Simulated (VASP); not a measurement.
# KHfO3 (P1) in VASP: further runs, part 2 of 3

VASP 6.6.1. The steps go on from the part before.

### Step 3. Single point, r2SCAN

The input, POSCAR:

```
KHfO3
1.0
    4.1507337401     -0.0013201855      0.0000063028
   -0.0013062754      4.1474052140      0.0010976019
    0.0000061051      0.0011027094      4.1478607024
K Hf O
1 1 3
Direct
    0.5080751626      0.4959908111      0.5107747341
    0.0087088007     -0.0038221313      0.0114315824
    0.5088136577     -0.0041064643      0.0116852150
    0.0081983514      0.4960470846      0.0110538401
    0.0086360780     -0.0035877533      0.5107088696
```

The input, INCAR.step1:

```
ALGO     = Normal         # electronic algorithm
EDIFF    = 1E-4           # SCF threshold, eV
ENCUT    = 520            # plane-wave cutoff, eV
GGA      = PE             # functional
ISMEAR   = 0              # smearing method
LASPH    = True           # aspherical terms in the spheres
LCHARG   = False          # write CHGCAR
LREAL    = False          # projectors in reciprocal space
LWAVE    = True           # write WAVECAR
NBANDS   = 26             # bands
NELM     = 100            # most SCF steps
PREC     = Accurate       # precision mode
SIGMA    = 0.1            # smearing width, eV
```

The input, INCAR.step2:

```
ALGO     = Normal         # electronic algorithm
EDIFF    = 1E-6           # SCF threshold, eV
ENCUT    = 520            # plane-wave cutoff, eV
ISIF     = 2              # what is computed and relaxed
ISMEAR   = 0              # smearing method
ISTART   = 1            
LASPH    = True           # aspherical terms in the spheres
LCHARG   = False          # write CHGCAR
LMIXTAU  = True         
LREAL    = False          # projectors in reciprocal space
LWAVE    = False          # write WAVECAR
METAGGA  = R2SCAN         # meta-GGA
NBANDS   = 26             # bands
NELM     = 100            # most SCF steps
PREC     = Accurate       # precision mode
SIGMA    = 0.1            # smearing width, eV
```

The input, KPOINTS:

```
k-points
0
Gamma
  5 5 5
```

Potentials or basis: VASP PAW PBE potentials, release 64 (K_sv, Hf_pv, O).

Started as:

```console
> cat potpaw_PBE.64/K_sv/POTCAR potpaw_PBE.64/Hf_pv/POTCAR potpaw_PBE.64/O/POTCAR > POTCAR
> cp INCAR.step1 INCAR
> mpirun -np 1 vasp_std > vasp.out
> cp INCAR.step2 INCAR
> mpirun -np 1 vasp_std > vasp.out
```

OUTCAR:

```text
EDIFF = 1E-6
   ENCUT = 520
   ISIF = 2
   ISMEAR = 0
   ISTART = 1
   LASPH = True
   LREAL = False
   METAGGA = R2SCAN
   NELM = 100
   PREC = Accurate

 ion  position               nearest neighbor table
   1  0.508  0.496  0.511-   2 3.59   2 3.59   2 3.59   2 3.59   2 3.59   2 3.59   2 3.60   2 3.60

   2  0.009  0.996  0.011-   5 2.07   4 2.07   4 2.07   3 2.07   3 2.08   5 2.08   1 3.59   1 3.59
                             1 3.59   1 3.59   1 3.59   1 3.59   1 3.60   1 3.60
   3  0.509  0.996  0.012-   2 2.07   2 2.08
   4  0.008  0.496  0.011-   2 2.07   2 2.07
   5  0.009  0.996  0.511-   2 2.07   2 2.08

  LATTYP: Found a triclinic cell.
 ALAT       =     5.8640830821
 B/A-ratio  =     0.7072555942
 C/A-ratio  =     1.0006682122
 COS(alpha) =     0.0000727808
 COS(beta)  =     0.5000391350
 COS(gamma) =     0.7068803558

  Lattice vectors:

 A1 = (   0.0013123805,  -4.1463025046,   4.1467631005)
 A2 = (   0.0013062754,  -4.1474052140,  -0.0010976019)
 A3 = (   4.1507398452,  -0.0002174761,   4.1478670052)

Analysis of symmetry for initial positions (statically):
=====================================================================
 Subroutine PRICEL returns:
 Original cell was already a primitive cell.

 Routine SETGRP: Setting up the symmetry group for a
 triclinic supercell.

 Subroutine GETGRP returns: Found  1 space group operations
 (whereof  1 operations were pure point group operations)
 out of a pool of  2 trial point group operations.

The static configuration has the point symmetry C_1 .

Analysis of symmetry for dynamics (positions and initial velocities):
=====================================================================
 Subroutine PRICEL returns:
 Original cell was already a primitive cell.

 Routine SETGRP: Setting up the symmetry group for a
 triclinic supercell.

 Subroutine GETGRP returns: Found  1 space group operations
 (whereof  1 operations were pure point group operations)
 out of a pool of  2 trial point group operations.

The dynamic configuration has the point symmetry C_1 .

 Subroutine INISYM returns: Found  1 space group operations
 (whereof  1 operations are pure point group operations),
 and found     1 'primitive' translations

----------------------------------------------------------------------------------------

                                     Primitive cell

  volume of cell :      71.4045

  direct lattice vectors                    reciprocal lattice vectors
     4.150733740 -0.001320185  0.000006303     0.240921284  0.000075881 -0.000000375
    -0.001306275  4.147405214  0.001097602     0.000076689  0.241114653 -0.000064100
     0.000006105  0.001102709  4.147860702    -0.000000386 -0.000063804  0.241088152

  length of vectors
     4.150733950  4.147405565  4.147860849     0.240921295  0.241114674  0.241088160

  position of ions in fractional coordinates (direct lattice)
     0.508075163  0.495990811  0.510774734
     0.008708801  0.996177869  0.011431582
     0.508813658  0.995893536  0.011685215
     0.008198351  0.496047085  0.011053840
[... 30 lines left out ...]

 Subroutine IBZKPT returns following result:
 ===========================================

 Found     63 irreducible k-points:

 Following reciprocal coordinates:
            Coordinates               Weight
  0.000000  0.000000  0.000000      1.000000
  0.200000  0.000000 -0.000000      2.000000
  0.400000  0.000000  0.000000      2.000000
 -0.000000  0.200000  0.000000      2.000000
  0.200000  0.200000  0.000000      2.000000
  0.400000  0.200000  0.000000      2.000000
[... 16 lines left out ...]
 -0.200000  0.200000  0.200000      2.000000
 -0.000000  0.400000  0.200000      2.000000
 [... further k-points ...]
   k-points           NKPTS =     63   k-points in BZ     NKDIM =     63   number of bands    NBANDS=     26
   number of dos      NEDOS =    301   number of ions     NIONS =      5
   total plane-waves  NPLWV =  32768
   dimension x,y,z NGX =    32 NGY =   32 NGZ =   32
   dimension x,y,z NGXF=    64 NGYF=   64 NGZF=   64
   ions per type =               1   1   3
   NGX,Y,Z   is equivalent  to a cutoff of  12.82, 12.83, 12.83 a.u.
   NGXF,Y,Z  is equivalent  to a cutoff of  25.63, 25.65, 25.65 a.u.
 SYSTEM =  unknown system
   PREC   = accura    normal or accurate (medium, high low for compatibility)
   ISTART =      1    job   : 0-new  1-cont  2-samecut
   ICHARG =      0    charge: 1-file 2-atom 10-const
   ISPIN  =      1    spin polarized calculation?
   LNONCOLLINEAR =      F non collinear calculations
   LSORBIT =      F    spin-orbit coupling
   LASPH  =      T    aspherical Exc in radial PAW
   ENCUT  =  520.0 eV  38.22 Ry    6.18 a.u.   7.72  7.71  7.71*2*pi/ulx,y,z
   NELM   =    100;   NELMIN=  2; NELMDL=  0     # of ELM steps
   EDIFF  = 0.1E-05   stopping-criterion for ELM
   LREAL  =      F    real-space projection
   EDIFFG = 0.1E-04   stopping-criterion for IOM
   NSW    =      0    number of steps for IOM
   IBRION =     -1    ionic relax: 0-MD 1-quasi-New 2-CG
   NFREE  =      0    steps in history (QN), initial steepest desc. (CG)
   ISIF   =      2    stress and relaxation
   ISYM   =      2    0-nonsym 1-usesym 2-fastsym
   POTIM  = 0.5000    time-step for ionic-motion
   TEBEG  =    0.0;   TEEND  =   0.0 temperature during run
   PSTRESS=    0.0 pullay stress
   NELECT =      37.0000    total number of electrons
   NUPDOWN=      -1.0000    fix difference up-down
   EMIN   =  10.00;   EMAX   =-10.00  energy-range for DOS
   EFERMI =   0.00;   METHOD = LEGACY
   ISMEAR =     0;   SIGMA  =   0.10  broadening in eV -4-tet -1-fermi 0-gaus
   EFERMI_NEDOS =   21; number of points for ismear=-14 and -15
   IALGO  =     38    algorithm
   IMIX   =      4    mixing-type and parameters
     AMIX     =   0.40;   BMIX     =  1.00
     AMIX_MAG =   1.60;   BMIX_MAG =  1.00
  volume/ion in A,a.u.               =      14.28        96.37
  Fermi-wavevector in a.u.,A,eV,Ry     =   1.314923  2.484844 23.524773  1.729022
  Thomas-Fermi vector in A             =   2.445142
   LORBIT       =      0    0 simple, 1 ext, 2 COOP (PROOUT), +10 PAW based schemes
   METAGGA = R2SCAN    functional components
   LHFCALC =     F    Hartree Fock is set to
   AEXX    =    0.0000 exact exchange contribution
   IVDW    =     0    specifies the selected vdW correction
   LEPSILON=     F    determine dielectric tensor
   LRPA    =     F    only Hartree local field effects (RPA)
 non-spin polarized calculation
 Gauss-broadening in eV      SIGMA  =   0.10
  energy-cutoff  :      520.00
  volume of cell :       71.40
 maximum number of plane-waves:      1935
   NGX = 15   NGY = 15   NGZ = 15

 number of electron      36.9999991 magnetization

 Free energy of the ion-electron system (eV)
  ---------------------------------------------------
  ext. energy  EPLUGINS =         0.00000000
  ---------------------------------------------------
  free energy    TOTEN  =       -82.87354422 eV

  energy without entropy =      -82.86811871  energy(sigma->0) =      -82.87083146

 E-fermi :   0.0135     XC(G=0): -10.7801

 val. band max:       -0.0348951825   @ k =   0.0000   0.0000   0.0000
 cond. band min:       0.2537328298   @ k =  -0.4000  -0.4000   0.4000
 fundamental gap:      0.2886280124
 Fermi energy:         0.0134880000

 k-point     1 :       0.0000    0.0000    0.0000
  band No.  band energies     occupation
      1     -29.2236      2.00000
      2     -29.2232      2.00000
      3     -29.2227      2.00000
      4     -28.1667      2.00000
      5     -17.4622      2.00000
      6     -16.8981      2.00000
[... 685 lines left out ...]
     25      10.5385      0.00000
     26      10.7021      0.00000

 [... further k-points ...]

------------------------ aborting loop because EDIFF is reached ----------------------------------------

  FORCE on cell =-STRESS in cart. coord.  units (eV):
  Direction    XX          YY          ZZ          XY          YZ          ZX
  --------------------------------------------------------------------------------------
  -------------------------------------------------------------------------------------
  Total       -0.7513520     -0.6550593     -0.6672365      0.0159861     -0.0135603     -0.0001155
  in kB      -16.8588756    -14.6982539    -14.9714864      0.3586974     -0.3042667     -0.0025921
  external PRESSURE =     -15.5095386 kB  Pullay stress =       0.0000000 kB

 VOLUME and BASIS-vectors are now :
 -----------------------------------------------------------------------------
  energy-cutoff  :      520.00
  volume of cell :       71.40
      direct lattice vectors                 reciprocal lattice vectors
     4.150733740 -0.001320185  0.000006303     0.240921284  0.000075881 -0.000000375
    -0.001306275  4.147405214  0.001097602     0.000076689  0.241114653 -0.000064100
     0.000006105  0.001102709  4.147860702    -0.000000386 -0.000063804  0.241088152

 POSITION                                       TOTAL-FORCE (eV/Angst)
 -----------------------------------------------------------------------------------
      2.10824      2.05697      2.11917         0.007422      0.000826      0.005381
      0.03485      4.13155      0.04851        -0.004254     -0.006757     -0.029790
      2.11065      4.12972      0.04956        -0.013708      0.002848     -0.010636
      0.03338      2.05731      0.04639         0.007940      0.007398     -0.003759
      0.03455      4.13308      2.11944         0.002600     -0.004315      0.038804
 -----------------------------------------------------------------------------------
    total drift:                               -0.000548     -0.003212     -0.003070

  FREE ENERGIE OF THE ION-ELECTRON SYSTEM (eV)
  ---------------------------------------------------
  free  energy   TOTEN  =       -82.8735442152 eV

  energy  without entropy=      -82.8681187117  energy(sigma->0) =      -82.87083146
```

It took 5.9 min on 1 thread of Intel Xeon 8259CL, shared host; peak memory 0.27 GiB.

What came out:

```yaml
Free_energy: -82.8735 eV
Pressure: -1.6 GPa
Largest_force: 0.039 eV/Å
Band_gap_on_the_k_mesh: zero (an odd number of electrons rules out a gap without spin polarisation)
```

Forces in eV/Å, atoms in the order of the input:
```
K    0.007  0.001  0.005
Hf  -0.004 -0.007 -0.030
O   -0.014  0.003 -0.011
O    0.008  0.007 -0.004
O    0.003 -0.004  0.039
```

Caveat: the PAW data sets were made with another functional, which shifts forces and pressure a little; spin-orbit coupling is left out, which moves the levels of the heavy elements; an odd number of electrons without spin polarisation forces a metal; a magnetic or distorted state may lie lower.

### Step 4. Single point, r2SCAN

The input, POSCAR:

```
KHfO3
1.0
    4.1507084630     -0.0012419288      0.0000070865
   -0.0012281063      4.1478058744      0.0010335585
    0.0000068890      0.0010386579      4.1482122380
K Hf O
1 1 3
Direct
    0.5081149901      0.4960038695      0.5108070116
    0.0086614123     -0.0039666565      0.0111982330
    0.5087452211     -0.0040995456      0.0115785866
    0.0082674746      0.4962302812      0.0110356676
    0.0086416027     -0.0036462294      0.5110337030
```

The input, INCAR.step1:

```
PREC = Accurate ; ENCUT = 520
ISMEAR = 0 ; SIGMA = 0.1
LREAL = F ; LASPH = T
NELM = 100 ; NBANDS = 26
GGA = PE ; ALGO = Normal
EDIFF = 1E-4 ; LWAVE = T
LCHARG = F
```

The input, INCAR.step2:

```
PREC = Accurate ; ENCUT = 520
EDIFF = 1E-6 ; ISMEAR = 0
SIGMA = 0.1 ; LREAL = F
LASPH = T ; NELM = 100
ALGO = Normal ; ISIF = 2
LWAVE = F ; LCHARG = F
METAGGA = R2SCAN ; LMIXTAU = T
NBANDS = 26 ; ISTART = 1
```

The input, KPOINTS:

```
Automatic mesh
0
Gamma
  5 5 5
```

Started as:

```console
> cat potpaw_PBE.64/K_sv/POTCAR potpaw_PBE.64/Hf_pv/POTCAR potpaw_PBE.64/O/POTCAR > POTCAR
> cp INCAR.step1 INCAR
> mpirun -np 1 vasp_std > vasp.out
> cp INCAR.step2 INCAR
> mpirun -np 1 vasp_std > vasp.out
```

Wall time 6.4 min (1 thread of Intel Xeon 8259CL, shared host); peak memory 0.27 GiB.

It converged, with:

```
Free energy            : -82.8735 eV
Pressure               : -1.6 GPa
Largest force          : 0.013 eV/Å
Band gap on the k mesh : zero (an odd number of electrons rules out a gap without spin polarisation)
```

Forces on the atoms (eV/Å):
```
K    0.006  0.000  0.004
Hf  -0.004  0.006 -0.008
O   -0.010  0.004 -0.006
O    0.006 -0.008 -0.001
O    0.002 -0.002  0.012
```

Stress tensor (GPa, compression positive):
```
-1.69  0.03  0.00
 0.03 -1.51 -0.03
 0.00 -0.03 -1.53
```

Levels at points of the mesh, in eV from the Fermi level:
| k point | band 15 | band 16 | band 17 | band 18 | band 19 | band 20 | band 21 | band 22 | band 23 | band 24 |
| --- | --- | --- | --- | --- | --- | --- | --- | --- | --- | --- |
| (0.00, 0.00, 0.00) | -0.49 | -0.49 | -0.05 | -0.05 | -0.05 | 5.28 | 5.28 | 5.28 | 7.14 | 8.82 |

Caveat: the PAW data sets were made with another functional, which shifts forces and pressure a little; spin-orbit coupling is left out, which moves the levels of the heavy elements; an odd number of electrons without spin polarisation forces a metal; a magnetic or distorted state may lie lower.

(Part 2 of 3 ends here.)

The gap in the log of VASP goes by the Fermi energy; the results here count the filled bands.